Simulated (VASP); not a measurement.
# Cs16Br15 (a cell with a defect) in VASP: a series of runs

The runs below take Cs16Br15 (a cell with a defect) through single point, with PBE.

Everything below comes from runs of VASP 6.6.1. Logs are shortened: lines on timing, memory, paths and dates and some standing lists are left out, and cuts for length are marked.

### Step 1. The structure

The cell holds a defect, 31 atoms: a = 12.407 Å, b = 12.407 Å, c = 12.407 Å, α = 60.00°, β = 60.00°, γ = 60.00°.

The cell was built by a generator and needn't be a form met in nature.

### Step 2. Single point, PBE

The input, INCAR:

```
PREC = Accurate ; ENCUT = 520
EDIFF = 1E-7 ; ISMEAR = 0
SIGMA = 0.01 ; LREAL = Auto
LASPH = True ; NELM = 100
ALGO = Normal ; ISIF = 2
LWAVE = False ; LCHARG = False
GGA = PE ; NELECT = 248.0
NBANDS = 146
```

The input, KPOINTS:

```
Automatic mesh
0
Gamma
  1 1 1
```

The input, POSCAR:

```
Cs16Br15
1.0
    0.0000000000      8.7729363600      8.7729363600
    8.7729363600      0.0000000000      8.7729363600
    8.7729363600      8.7729363600      0.0000000000
Cs Br
16 15
Direct
    0.0121226230     -0.0035127349     -0.0042767893
    0.2317281143      0.2533775362      0.2527393234
   -0.0009593139     -0.0008533061      0.5011657237
    0.2485513870      0.2494166617      0.7521934765
   -0.0008136386      0.5020904996     -0.0015563774
    0.2481558523      0.7534505243      0.2487814126
   -0.0048645058      0.5018498732      0.5014966277
    0.2478907188      0.7505062421      0.7497101575
    0.4945935228     -0.0038456337     -0.0044229775
    0.7623796327      0.2531974368      0.2522157815
    0.4962267844     -0.0120457958      0.5177948196
    0.7531377442      0.2550794179      0.7367521243
    0.4962083756      0.5180913566     -0.0122625419
    0.7531150608      0.7375051219      0.2546784119
    0.5002654550      0.5006603057      0.4999794618
    0.7501439347      0.7506849166      0.7501009616
    0.1267927242      0.1236326648      0.1228056897
    0.1239776462      0.1280570101      0.6247321051
    0.3837406727      0.3658051727      0.8835171238
    0.1242085267      0.6252481809      0.1276266525
    0.3836407061      0.8839497042      0.3652943973
    0.1283129677      0.6212804102      0.6205984264
    0.3722903445      0.8769047425      0.8766002835
    0.4253025836      0.3258868391      0.3264384218
    0.8730006905      0.3771737722      0.3763692525
    0.6219480885      0.1274626823      0.6250758896
    0.8658721195      0.3659823653      0.8829740331
    0.6218087965      0.6258304831      0.1268471529
    0.8658823783      0.8837678380      0.3653012935
    0.6257757123      0.6233496147      0.6231108121
    0.8630819476      0.8865971074      0.8862788559
```

Potentials or basis: VASP PAW PBE potentials, release 64 (Cs_sv, Br).

Run with:

```sh
> cat potpaw_PBE.64/Cs_sv/POTCAR potpaw_PBE.64/Br/POTCAR > POTCAR
> mpirun -np 1 vasp_gam > vasp.out
```

OUTCAR:

```text
PREC = Accurate
   ENCUT = 520
   EDIFF = 1E-7
   ISMEAR = 0
   LREAL = Auto
   LASPH = True
   NELM = 100
   ISIF = 2
   GGA = PE
   NELECT = 248.0

 ion  position               nearest neighbor table
   1  0.012  0.996  0.996-
   2  0.232  0.253  0.253-
   3  0.999  0.999  0.501-
   4  0.249  0.249  0.752-
   5  0.999  0.502  0.998-
   6  0.248  0.753  0.249-
[... 23 lines left out ...]
  30  0.626  0.623  0.623-
  31  0.863  0.887  0.886-

  LATTYP: Found a face centered cubic cell.
 ALAT       =    17.5458727200

  Lattice vectors:

 A1 = (   0.0000000000,   8.7729363600,   8.7729363600)
 A2 = (   8.7729363600,   0.0000000000,   8.7729363600)
 A3 = (   8.7729363600,   8.7729363600,   0.0000000000)

Analysis of symmetry for initial positions (statically):
=====================================================================
 Subroutine PRICEL returns:
 Original cell was already a primitive cell.

 Routine SETGRP: Setting up the symmetry group for a
 face centered cubic supercell.

 Subroutine GETGRP returns: Found  1 space group operations
 (whereof  1 operations were pure point group operations)
 out of a pool of 48 trial point group operations.

The static configuration has the point symmetry C_1 .

Analysis of symmetry for dynamics (positions and initial velocities):
=====================================================================
 Subroutine PRICEL returns:
 Original cell was already a primitive cell.

 Routine SETGRP: Setting up the symmetry group for a
 face centered cubic supercell.

 Subroutine GETGRP returns: Found  1 space group operations
 (whereof  1 operations were pure point group operations)
 out of a pool of 48 trial point group operations.

The dynamic configuration has the point symmetry C_1 .

 Subroutine INISYM returns: Found  1 space group operations
 (whereof  1 operations are pure point group operations),
 and found     1 'primitive' translations

----------------------------------------------------------------------------------------

                                     Primitive cell

  volume of cell :    1350.4078

  direct lattice vectors                    reciprocal lattice vectors
     0.000000000  8.772936360  8.772936360    -0.056993460  0.056993460  0.056993460
     8.772936360  0.000000000  8.772936360     0.056993460 -0.056993460  0.056993460
     8.772936360  8.772936360  0.000000000     0.056993460  0.056993460 -0.056993460

  length of vectors
    12.406805582 12.406805582 12.406805582     0.098715569  0.098715569  0.098715569

  position of ions in fractional coordinates (direct lattice)
     0.012122623  0.996487265  0.995723211
     0.231728114  0.253377536  0.252739323
     0.999040686  0.999146694  0.501165724
     0.248551387  0.249416662  0.752193476
     0.999186361  0.502090500  0.998443623
     0.248155852  0.753450524  0.248781413
[... 23 lines left out ...]
     0.625775712  0.623349615  0.623110812
     0.863081948  0.886597107  0.886278856

  ion indices of the primitive-cell ions
   primitive index   ion index
                 1           1
                 2           2
                 3           3
                 4           4
                 5           5
                 6           6
[... 23 lines left out ...]
                30          30
                31          31

----------------------------------------------------------------------------------------

 KPOINTS: Automatic mesh

Automatic generation of k-mesh.
 Grid dimensions read from file:
 generate k-points for:    1    1    1

 Generating k-lattice:

  Cartesian coordinates                     Fractional coordinates (reciprocal lattice)
    -0.056993460  0.056993460  0.056993460     1.000000000  0.000000000  0.000000000
     0.056993460 -0.056993460  0.056993460     0.000000000  1.000000000  0.000000000
     0.056993460  0.056993460 -0.056993460     0.000000000  0.000000000  1.000000000

  Length of vectors
     0.098715569  0.098715569  0.098715569

  Shift w.r.t. Gamma in fractional coordinates (k-lattice)
     0.000000000  0.000000000  0.000000000

 Subroutine IBZKPT returns following result:
 ===========================================

 Found      1 irreducible k-points:

 Following reciprocal coordinates:
            Coordinates               Weight
  0.000000  0.000000  0.000000      1.000000
   k-points           NKPTS =      1   k-points in BZ     NKDIM =      1   number of bands    NBANDS=    146
   number of dos      NEDOS =    301   number of ions     NIONS =     31
   total plane-waves  NPLWV = 884736
   dimension x,y,z NGX =    96 NGY =   96 NGZ =   96
   dimension x,y,z NGXF=   192 NGYF=  192 NGZF=  192
   ions per type =              16  15
   NGX,Y,Z   is equivalent  to a cutoff of  12.86, 12.86, 12.86 a.u.
   NGXF,Y,Z  is equivalent  to a cutoff of  25.73, 25.73, 25.73 a.u.
 SYSTEM =  unknown system
   PREC   = accura    normal or accurate (medium, high low for compatibility)
   ISTART =      0    job   : 0-new  1-cont  2-samecut
   ICHARG =      2    charge: 1-file 2-atom 10-const
   ISPIN  =      1    spin polarized calculation?
   LNONCOLLINEAR =      F non collinear calculations
   LSORBIT =      F    spin-orbit coupling
   LASPH  =      T    aspherical Exc in radial PAW
   ENCUT  =  520.0 eV  38.22 Ry    6.18 a.u.  23.07 23.07 23.07*2*pi/ulx,y,z
   NELM   =    100;   NELMIN=  2; NELMDL= -5     # of ELM steps
   EDIFF  = 0.1E-06   stopping-criterion for ELM
   LREAL  =      T    real-space projection
   EDIFFG = 0.1E-05   stopping-criterion for IOM
   NSW    =      0    number of steps for IOM
   IBRION =     -1    ionic relax: 0-MD 1-quasi-New 2-CG
   NFREE  =      0    steps in history (QN), initial steepest desc. (CG)
   ISIF   =      2    stress and relaxation
   ISYM   =      2    0-nonsym 1-usesym 2-fastsym
   POTIM  = 0.5000    time-step for ionic-motion
   TEBEG  =    0.0;   TEEND  =   0.0 temperature during run
   PSTRESS=    0.0 pullay stress
   NELECT =     248.0000    total number of electrons
   NUPDOWN=      -1.0000    fix difference up-down
   EMIN   =  10.00;   EMAX   =-10.00  energy-range for DOS
   EFERMI =   0.00;   METHOD = LEGACY
   ISMEAR =     0;   SIGMA  =   0.01  broadening in eV -4-tet -1-fermi 0-gaus
   EFERMI_NEDOS =   21; number of points for ismear=-14 and -15
   IALGO  =     38    algorithm
   IMIX   =      4    mixing-type and parameters
     AMIX     =   0.40;   BMIX     =  1.00
     AMIX_MAG =   1.60;   BMIX_MAG =  1.00
  volume/ion in A,a.u.               =      43.56       293.97
  Fermi-wavevector in a.u.,A,eV,Ry     =   0.930544  1.758474 11.781459  0.865913
  Thomas-Fermi vector in A             =   2.056944
   LORBIT       =      0    0 simple, 1 ext, 2 COOP (PROOUT), +10 PAW based schemes
   GGA     = PE    functional components
   LHFCALC =     F    Hartree Fock is set to
   AEXX    =    0.0000 exact exchange contribution
   IVDW    =     0    specifies the selected vdW correction
   LEPSILON=     F    determine dielectric tensor
   LRPA    =     F    only Hartree local field effects (RPA)
 non-spin polarized calculation
 Gauss-broadening in eV      SIGMA  =   0.01
  energy-cutoff  :      520.00
  volume of cell :     1350.41
 maximum number of plane-waves:     18163
 NGX is ok and might be reduce to    96
   NGX = 47   NGY = 47   NGZ = 47

 number of electron     248.0000001 magnetization

 Free energy of the ion-electron system (eV)
  ---------------------------------------------------
  ext. energy  EPLUGINS =         0.00000000
  ---------------------------------------------------
  free energy    TOTEN  =       -93.79515973 eV

  energy without entropy =      -93.79515973  energy(sigma->0) =      -93.79515973

 E-fermi :  -0.5293     XC(G=0):  -7.5868

 val. band max:       -0.6459486216   @ k =   0.0000   0.0000   0.0000
 cond. band min:       3.3146956691   @ k =   0.0000   0.0000   0.0000
 fundamental gap:      3.9606442907
 Fermi energy:        -0.5293124823

 k-point     1 :       0.0000    0.0000    0.0000
  band No.  band energies     occupation
      1     -20.6860      2.00000
      2     -20.6634      2.00000
      3     -20.6633      2.00000
      4     -20.6464      2.00000
      5     -20.6373      2.00000
      6     -20.6176      2.00000
[... 128 lines left out ...]
    135       5.1841      0.00000
    136       5.1906      0.00000
 [bands above 136 left out]

------------------------ aborting loop because EDIFF is reached ----------------------------------------

  FORCE on cell =-STRESS in cart. coord.  units (eV):
  Direction    XX          YY          ZZ          XY          YZ          ZX
  --------------------------------------------------------------------------------------
  -------------------------------------------------------------------------------------
  Total       -2.9623227     -2.2496080     -2.2566825     -0.0492664     -0.0012558     -0.0284179
  in kB       -3.5146170     -2.6690241     -2.6774176     -0.0584517     -0.0014900     -0.0337161
  external PRESSURE =      -2.9536862 kB  Pullay stress =       0.0000000 kB

 VOLUME and BASIS-vectors are now :
 -----------------------------------------------------------------------------
  energy-cutoff  :      520.00
  volume of cell :     1350.41
      direct lattice vectors                 reciprocal lattice vectors
     0.000000000  8.772936360  8.772936360    -0.056993460  0.056993460  0.056993460
     8.772936360  0.000000000  8.772936360     0.056993460 -0.056993460  0.056993460
     8.772936360  8.772936360  0.000000000     0.056993460  0.056993460 -0.056993460

 POSITION                                       TOTAL-FORCE (eV/Angst)
 -----------------------------------------------------------------------------------
     17.47754      8.84177      8.84847        -0.013914      0.002459      0.001936
      4.44013      4.25020      4.25580        -0.001263      0.015134      0.014437
     13.16215     13.16122     17.52997        -0.005357      0.008957     -0.004922
      8.78706      8.77947      4.36864        -0.012527     -0.011889      0.011247
     13.16409     17.52508     13.17061        -0.007182     -0.005416      0.008327
      8.79252      4.35960      8.78703        -0.015127      0.012601     -0.013098
[... 23 lines left out ...]
     10.93512     10.95640     10.95850        -0.001213     -0.002762      0.001373
     15.55333     15.34703     15.34982         0.004424     -0.003353     -0.000410
 -----------------------------------------------------------------------------------
    total drift:                                0.000349      0.009562     -0.002830

  FREE ENERGIE OF THE ION-ELECTRON SYSTEM (eV)
  ---------------------------------------------------
  free  energy   TOTEN  =       -93.7951597315 eV

  energy  without entropy=      -93.7951597315  energy(sigma->0) =      -93.79515973
```

It took 5 min on 1 thread of Intel Xeon 6975P-C (Granite Rapids), shared host; peak memory 1.5 GiB.

Results:

* Free energy: -93.7952 eV
* Largest force: 0.198 eV/Å
* Band gap on the k mesh: 3.96 eV, direct

Forces on the atoms (eV/Å):
```
Cs  -0.014  0.002  0.002
Cs  -0.001  0.015  0.014
Cs  -0.005  0.009 -0.005
Cs  -0.013 -0.012  0.011
Cs  -0.007 -0.005  0.008
Cs  -0.015  0.013 -0.013
Cs  -0.019  0.013  0.015
Cs  -0.007 -0.007 -0.009
Cs  -0.010 -0.003 -0.002
Cs  -0.010 -0.004 -0.005
Cs  -0.007 -0.006  0.010
Cs  -0.011 -0.002  0.003
Cs  -0.004  0.012 -0.009
Cs  -0.013  0.002 -0.002
Cs  -0.010 -0.010 -0.010
Cs  -0.007  0.008  0.007
Br  -0.002 -0.004 -0.005
Br  -0.007  0.002 -0.022
Br   0.000  0.005  0.003
Br  -0.006 -0.021  0.002
Br   0.001 -0.002  0.009
Br   0.011  0.000 -0.001
Br  -0.015 -0.002  0.004
Br   0.195 -0.025 -0.017
Br  -0.016 -0.004 -0.007
Br  -0.007  0.027  0.001
Br   0.003  0.001 -0.007
Br  -0.008  0.004  0.022
Br   0.000 -0.001 -0.001
Br  -0.001 -0.003  0.001
Br   0.004 -0.003  0.000
```

Levels at points of the mesh, in eV from the valence-band top:
```csv
k point,band 120,band 121,band 122,band 123,band 124,band 125,band 126,band 127,band 128,band 129
"(0.00, 0.00, 0.00)",-0.16,-0.16,-0.03,-0.02,0.00,3.96,4.93,4.94,5.03,5.20
```

Caveat: the cell carries a net charge on a neutralising background, which shifts energy and pressure; the cell is charged against a uniform background, so pressure and absolute levels hang on convention; spin-orbit coupling is left out, which moves the levels of the heavy elements.

### Step 3. Single point, PBE

The input, INCAR:

```
SYSTEM = Cs16Br15
PREC     = Accurate       ! precision mode
ENCUT    = 520            ! plane-wave cutoff, eV
EDIFF    = 1E-6           ! SCF threshold, eV
ISMEAR   = 0              ! smearing method
SIGMA    = 0.01           ! smearing width, eV
LREAL    = Auto         
LASPH    = .TRUE.         ! aspherical terms in the spheres
NELM     = 60             ! most SCF steps
ALGO     = Normal         ! electronic algorithm
ISIF     = 2              ! what is computed and relaxed
LWAVE    = .FALSE.        ! write WAVECAR
LCHARG   = .TRUE.         ! write CHGCAR
GGA      = PE             ! functional
LELF     = .TRUE.         ! ELF
LVHAR    = .TRUE.       
NELECT   = 248.0        
NBANDS   = 146            ! bands
```

The input, KPOINTS:

```
Automatic mesh
0
G
  1 1 1
  0 0 0
```

The input, POSCAR:

```
Cs16Br15
1.0
    0.0000000000      8.7729363600      8.7729363600
    8.7729363600      0.0000000000      8.7729363600
    8.7729363600      8.7729363600      0.0000000000
Cs Br
16 15
Direct
    0.0151095363     -0.0049553534     -0.0055817115
    0.2329938251      0.2558305347      0.2552510252
   -0.0001887053     -0.0013922932      0.5001640637
    0.2485183308      0.2521455086      0.7491057988
   -0.0000749464      0.5013627501     -0.0020152318
    0.2483468374      0.7498497345      0.2515327719
   -0.0007343607      0.5010662701      0.5007972610
    0.2487858011      0.7499639494      0.7490890997
    0.4937725890     -0.0049501670     -0.0052874543
    0.7546431124      0.2559046262      0.2548991476
    0.4936926842     -0.0048155484      0.5158780725
    0.7542679815      0.2556536270      0.7339216581
    0.4938717007      0.5161432631     -0.0052194611
    0.7543833363      0.7347191106      0.2552256061
    0.4974825783      0.5010050022      0.5003463857
    0.7507663033      0.7499653172      0.7495667049
    0.1239881330      0.1255946646      0.1248277606
    0.1239347871      0.1253068477      0.6248515634
    0.3868922400      0.3626956665      0.8877199925
    0.1242255677      0.6253358938      0.1248024555
    0.3867710719      0.8879345159      0.3623876738
    0.1241662945      0.6254648130      0.6247601459
    0.3739790608      0.8753588519      0.8750722888
    0.3865213266      0.3629540748      0.3625237742
    0.8739160055      0.3756895485      0.3749585504
    0.6241079127      0.1253286192      0.6248067665
    0.8617521762      0.3627605250      0.8871874456
    0.6241040942      0.6255897997      0.1247895180
    0.8615026588      0.8882770466      0.3621732644
    0.6240209407      0.6255668313      0.6250764596
    0.8615540669      0.8877652453      0.8876017881
```

Potentials or basis: VASP PAW PBE potentials, release 64 (Cs_sv, Br).

Run with:

```sh
> cat potpaw_PBE.64/Cs_sv/POTCAR potpaw_PBE.64/Br/POTCAR > POTCAR
> mpirun -np 1 vasp_gam > vasp.out
```

Run time: 4.9 min. Hardware: 1 thread of Intel Xeon 6975P-C (Granite Rapids), shared host; peak memory 1.5 GiB.

It converged, with:

| Property | Result |
| --- | --- |
| Free energy | -93.8800 eV |
| Largest force | 0.010 eV/Å |
| Band gap on the k mesh | 3.94 eV, direct |

Forces in eV/Å, atoms in the order of the input:
```
Cs   0.006 -0.004 -0.005
Cs  -0.005  0.007  0.005
Cs   0.001  0.001 -0.001
Cs   0.002  0.001  0.000
Cs  -0.002  0.000 -0.002
Cs   0.001  0.002  0.000
Cs  -0.001  0.001  0.002
Cs  -0.001  0.000 -0.002
Cs   0.005  0.004  0.005
Cs  -0.004 -0.004 -0.006
Cs  -0.006 -0.003  0.007
Cs   0.004  0.008 -0.004
Cs  -0.005  0.005 -0.003
Cs   0.004 -0.003  0.004
Cs   0.001  0.000 -0.001
Cs  -0.003  0.001  0.001
Br   0.000  0.000  0.000
Br   0.001 -0.003 -0.001
Br  -0.002 -0.006  0.000
Br   0.003 -0.002 -0.002
Br  -0.001  0.000 -0.004
Br   0.003 -0.001 -0.002
Br   0.001 -0.003  0.000
Br   0.001  0.000  0.003
Br   0.000 -0.003 -0.001
Br   0.002 -0.001 -0.002
Br   0.002  0.000  0.009
Br   0.000 -0.001 -0.004
Br  -0.002  0.005  0.000
Br   0.000 -0.003 -0.002
Br  -0.008  0.000  0.003
```

Levels at points of the mesh, in eV from the valence-band top:
```csv
k point,band 120,band 121,band 122,band 123,band 124,band 125,band 126,band 127,band 128,band 129
"(0.00, 0.00, 0.00)",-0.16,-0.16,0.00,0.00,0.00,3.94,4.95,4.95,4.98,5.20
```

Caveat: the cell carries a net charge on a neutralising background, which shifts energy and pressure; the cell is charged against a uniform background, so pressure and absolute levels hang on convention; spin-orbit coupling is left out, which moves the levels of the heavy elements.
